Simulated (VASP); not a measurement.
# HBr (Cmc2_1) in VASP: vibrations by perturbation theory with LDA

Aim: the vibrations by perturbation theory of HBr with LDA.

Program: VASP 6.6.1. These are calculated values, not measurements. Logs are shortened: lines on timing, memory, paths and dates and some standing lists are left out, and cuts for length are marked.

## (1) The cell of the first run

The structure is orthorhombic, space group Cmc2_1 (No. 36). Conventional cell: a = 5.964 Å, b = 4.981 Å, c = 5.040 Å, α = 90.00°, β = 90.00°, γ = 90.00°. Within 2.0 Å of H (site symmetry m) lie 1 Br at 1.52 Å. Br (site symmetry m) has 1 H at 1.52 Å within 2.0 Å.

## (2) Vibrations by perturbation theory, LDA

Contents of INCAR:

```
ALGO = Normal
EDIFF = 1E-8
ENCUT = 520
GGA = CA
IBRION = 8
ISIF = 2
ISMEAR = 0
LASPH = True
LCHARG = True
LEPSILON = True
LREAL = False
LWAVE = False
NBANDS = 16
NELM = 100
NSW = 1
PREC = Accurate
SIGMA = 0.01
```

Contents of KPOINTS:

```
k-points
0
Gamma
  6 6 6
```

Contents of POSCAR:

```
HBr
1.0
    2.9821900549     -2.4905302199      0.0000000000
    2.9821900549      2.4905302199      0.0000000000
    0.0000000000      0.0000000000      5.0398964628
H Br
2 2
Direct
    0.0331355310      0.9668644690      0.8033649875
    0.9668644690      0.0331355310      0.3033649875
    0.2488898217      0.7511101783      0.0176350125
    0.7511101783      0.2488898217      0.5176350125
```

Potentials or basis: VASP PAW LDA potentials, release 64 (H, Br).

Launch:

```bash
$ cat potpaw_LDA.64/H/POTCAR potpaw_LDA.64/Br/POTCAR > POTCAR
$ mpirun -np 1 vasp_std > vasp.out
```

OUTCAR:

```text
EDIFF = 1E-8
   ENCUT = 520
   GGA = CA
   IBRION = 8
   ISIF = 2
   ISMEAR = 0
   LASPH = True
   LEPSILON = True
   LREAL = False
   NELM = 100
   NSW = 1
   PREC = Accurate

 ion  position               nearest neighbor table
   1  0.033  0.967  0.803-   3 1.52
   2  0.967  0.033  0.303-   4 1.52
   3  0.249  0.751  0.018-   1 1.52
   4  0.751  0.249  0.518-   2 1.52

  LATTYP: Found a base centered orthorhombic cell.
 ALAT       =     4.9810604398
 B/A-ratio  =     1.1974117122
 C/A-ratio  =     1.0118119472

  Lattice vectors:

 A1 = (  -2.9821900549,  -2.4905302199,   0.0000000000)
 A2 = (   2.9821900549,  -2.4905302199,   0.0000000000)
 A3 = (   0.0000000000,   0.0000000000,   5.0398964628)

Analysis of symmetry for initial positions (statically):
=====================================================================
 Subroutine PRICEL returns:
 Original cell was already a primitive cell.

 Routine SETGRP: Setting up the symmetry group for a
 base centered orthorhombic supercell.

 Subroutine GETGRP returns: Found  4 space group operations
 (whereof  2 operations were pure point group operations)
 out of a pool of  8 trial point group operations.

The static configuration has the point symmetry C_1h.
 The point group associated with its full space group is C_2v.

Analysis of symmetry for dynamics (positions and initial velocities):
=====================================================================
 Subroutine PRICEL returns:
 Original cell was already a primitive cell.

 Routine SETGRP: Setting up the symmetry group for a
 base centered orthorhombic supercell.

 Subroutine GETGRP returns: Found  4 space group operations
 (whereof  2 operations were pure point group operations)
 out of a pool of  8 trial point group operations.
[... 731 lines left out ...]
 ---------------------------------------------------------------------------------
 ion    1
    1     0.10791     0.00000     0.00000
    2     0.00000     1.04894    -0.99210
    3     0.00000    -1.36952     1.52570
 ion    2
    1     0.10791     0.00000     0.00000
    2     0.00000     1.04894     0.99210
    3     0.00000     1.36952     1.52570
 ion    3
    1    -0.10791     0.00000     0.00000
    2     0.00000    -1.04894    -0.05405
    3     0.00000     0.00246    -1.52570
 ion    4
    1    -0.10791     0.00000     0.00000
    2     0.00000    -1.04894     0.05405
    3     0.00000    -0.00246    -1.52570

 INTERNAL STRAIN TENSOR FOR ION    4 for displacements in x,y,z  (eV/Angst):
          X           Y           Z          XY          YZ          ZX
  --------------------------------------------------------------------------------
  x     0.00000     0.00000     0.00000    -0.14471     0.00000    -0.06567
  y     0.20540   -12.96883   -12.34214     0.00000    -6.69594     0.00000
  z    -0.02169    -6.65411    -6.91637     0.00000   -12.86202     0.00000

 SECOND DERIVATIVES (NOT SYMMETRIZED)
 ------------------------------------
               1X          1Y          1Z          2X          2Y          2Z          3X          3Y          3Z          4X          4Y          4Z
  1X    -0.844970    0.000000    0.000000   -0.105858    0.000000    0.000000    0.537472    0.000000    0.000000    0.413356    0.000000    0.000000
  1Y     0.000000   -5.705683    4.188407    0.000000   -1.351357   -0.663065    0.000000    6.573324   -4.797842    0.000000    0.483715    1.272499
  1Z     0.000000    4.187585   -5.912849    0.000000    0.662256    1.608306    0.000000   -5.370651    5.471255    0.000000    0.520809   -1.166713
  2X    -0.105858    0.000000    0.000000   -0.844970    0.000000    0.000000    0.413356    0.000000    0.000000    0.537472    0.000000    0.000000
  2Y     0.000000   -1.351357    0.663065    0.000000   -5.705683   -4.188407    0.000000    0.483715   -1.272499    0.000000    6.573324    4.797842
  2Z     0.000000   -0.662256    1.608306    0.000000   -4.187585   -5.912849    0.000000   -0.520809   -1.166713    0.000000    5.370651    5.471255
  3X     0.536100    0.000000    0.000000    0.412505    0.000000    0.000000   -0.792668    0.000000    0.000000   -0.155936    0.000000    0.000000
  3Y     0.000000    6.571634   -5.370225    0.000000    0.484658   -0.518695    0.000000   -9.613850    5.979414    0.000000    2.557558   -0.090493
  3Z     0.000000   -4.825896    5.493215    0.000000   -1.301533   -1.188621    0.000000    6.011447   -8.529073    0.000000    0.115982    4.224479
  4X     0.412505    0.000000    0.000000    0.536100    0.000000    0.000000   -0.155936    0.000000    0.000000   -0.792668    0.000000    0.000000
  4Y     0.000000    0.484658    0.518695    0.000000    6.571634    5.370225    0.000000    2.557558    0.090493    0.000000   -9.613850   -5.979414
  4Z     0.000000    1.301533   -1.188621    0.000000    4.825896    5.493215    0.000000   -0.115982    4.224479    0.000000   -6.011447   -8.529073

 Eigenvectors and eigenvalues of the dynamical matrix
 ----------------------------------------------------

   1 f  =   54.833182 THz   344.527045 2PiTHz 1829.038083 cm-1   226.771718 meV
             X         Y         Z           dx          dy          dz
      2.982190  2.325480  4.048876     0.000000    0.485469   -0.507853
      2.982190 -2.325480  1.528928     0.000000    0.485469    0.507853
      2.982190  1.250795  0.088879     0.000000   -0.054308    0.058780
      2.982190 -1.250795  2.608827    -0.000000   -0.054308   -0.058780
[... 71 lines left out ...]
  12 f/i=    0.002508 THz     0.015757 2PiTHz    0.083649 cm-1     0.010371 meV
             X         Y         Z           dx          dy          dz
      2.982190  2.325480  4.048876    -0.000000    0.000081    0.078595
      2.982190 -2.325480  1.528928    -0.000000   -0.000081    0.078595
      2.982190  1.250795  0.088879    -0.000000    0.000558    0.702725
      2.982190 -1.250795  2.608827    -0.000000   -0.000558    0.702725

--------------------------------------------------------------------------------------------------------

 MACROSCOPIC STATIC DIELECTRIC TENSOR IONIC CONTRIBUTION
 ------------------------------------------------------
           0.059266    -0.000000     0.000000
          -0.000000     1.845160     0.000000
           0.000000     0.000000    10.331178
 ------------------------------------------------------

 ELASTIC MODULI CONTR FROM IONIC RELAXATION (kBar)
 Direction    XX          YY          ZZ          XY          YZ          ZX
 --------------------------------------------------------------------------------
 XX          -1.0650      7.5351      4.1470      0.0000      0.0000     -0.0000
 YY           7.5351   -595.9241   -574.3793     -0.0000      0.0000      0.0000
 ZZ           4.1470   -574.3793   -565.3124     -0.0000      0.0000      0.0000
 XY           0.0000     -0.0000     -0.0000     -1.6415     -0.0000     -0.0000
 YZ           0.0000      0.0000      0.0000     -0.0000   -559.2026     -0.0000
 ZX          -0.0000      0.0000      0.0000     -0.0000     -0.0000     -0.2101
 --------------------------------------------------------------------------------

 PIEZOELECTRIC TENSOR IONIC CONTR  for field in x, y, z        (C/m^2)
          XX          YY          ZZ          XY          YZ          ZX
  --------------------------------------------------------------------------------
  x     0.00000    -0.00000    -0.00000     0.00000     0.00000     0.00332
  y     0.00000    -0.00000    -0.00000    -0.00000     0.01737    -0.00000
  z     0.08883     0.19949     0.51411    -0.00000    -0.00000     0.00000
```

OSZICAR:

```text
N       E                     dE             d eps       ncg     rms          rms(c)
DAV:   1     0.741139410484E+02    0.74114E+02   -0.63521E+03  1664   0.833E+02
DAV:   2    -0.701179301568E+01   -0.81126E+02   -0.75186E+02  2368   0.147E+02
DAV:   3    -0.122717484195E+02   -0.52600E+01   -0.52466E+01  2120   0.422E+01
DAV:   4    -0.123110901300E+02   -0.39342E-01   -0.39340E-01  2056   0.441E+00
[... 206 lines left out ...]
RMM:   8    -0.150952834324E+00   -0.32808E-06   -0.98515E-08  3987   0.198E-04    0.846E-05
RMM:   9    -0.150952891487E+00   -0.57164E-07   -0.20522E-08  3986   0.566E-05    0.219E-05
RMM:  10    -0.150952825649E+00    0.65838E-07    0.56507E-09  4101   0.256E-05    0.692E-06
RMM:  11    -0.150952839470E+00   -0.13820E-07    0.14303E-08  4119   0.126E-05    0.277E-06
RMM:  12    -0.150952849468E+00   -0.99984E-08    0.46892E-08  3696   0.882E-06    0.345E-07
 Linear response finished
```

stdout:

```text
POSCAR found type information on POSCAR H Br
 POSCAR found :  2 types and       4 ions
 scaLAPACK will be used
 LDA part: xc-table for (Slater(with rela. corr.)+CA(PZ))
 , standard interpolation
 POSCAR, INCAR and KPOINTS ok, starting setup
 FFT: planning ... GRIDC
 FFT: planning ... GRID_SOFT
 FFT: planning ... GRID
 WAVECAR not read
[... 41 lines left out ...]
 force on displaced ion       3 direction 1 :  -0.793   0.000  -0.000
 Born effective charge ion    3 direction 1 :  -0.108   0.000   0.000
 Linear response progress:
 first order change of Fermi-energy  -0.56433E+00
 force on displaced ion       3 direction 2 :   0.000  -9.614   5.979
 Born effective charge ion    3 direction 2 :   0.000  -1.049   0.004
 Linear response progress:
 first order change of Fermi-energy   0.25980E+00
 force on displaced ion       3 direction 3 :   0.000   6.011  -8.529
 Born effective charge ion    3 direction 3 :   0.000  -0.058  -1.526
 Born effective charges drift removed
 Linear response finished
```

It took 19 min on 1 thread of Intel Xeon Platinum 8259CL at 2.50GHz (Skylake/Cascade Lake), shared host; peak memory 0.55 GiB.

Results:

- Electronic dielectric tensor (diagonal): 2.81, 3.92, 4.32
- Born charges (mean of the diagonal): H +0.89; Br -0.89 e
- Highest phonon frequency at Γ, LO-TO splitting left out: 1829 cm⁻¹

Phonon frequencies in cm⁻¹ (negative: imaginary):
| q point | frequencies |
| --- | --- |
| (0.000, 0.000, 0.000) | 0 0 0 46 101 143 448 469 512 816 1477 1829 |

Electronic dielectric tensor:
```
2.81 0.00 0.00
0.00 3.92 0.00
0.00 0.00 4.32
```

Born effective charge tensors (e):
atom 1, H
```
 0.11  0.00  0.00
 0.00  1.05 -0.99
 0.00 -1.37  1.53
```
atom 2, H
```
0.11 0.00 0.00
0.00 1.05 0.99
0.00 1.37 1.53
```
atom 3, Br
```
-0.11  0.00  0.00
 0.00 -1.05 -0.05
 0.00  0.00 -1.53
```
atom 4, Br
```
-0.11  0.00  0.00
 0.00 -1.05  0.05
 0.00  0.00 -1.53
```
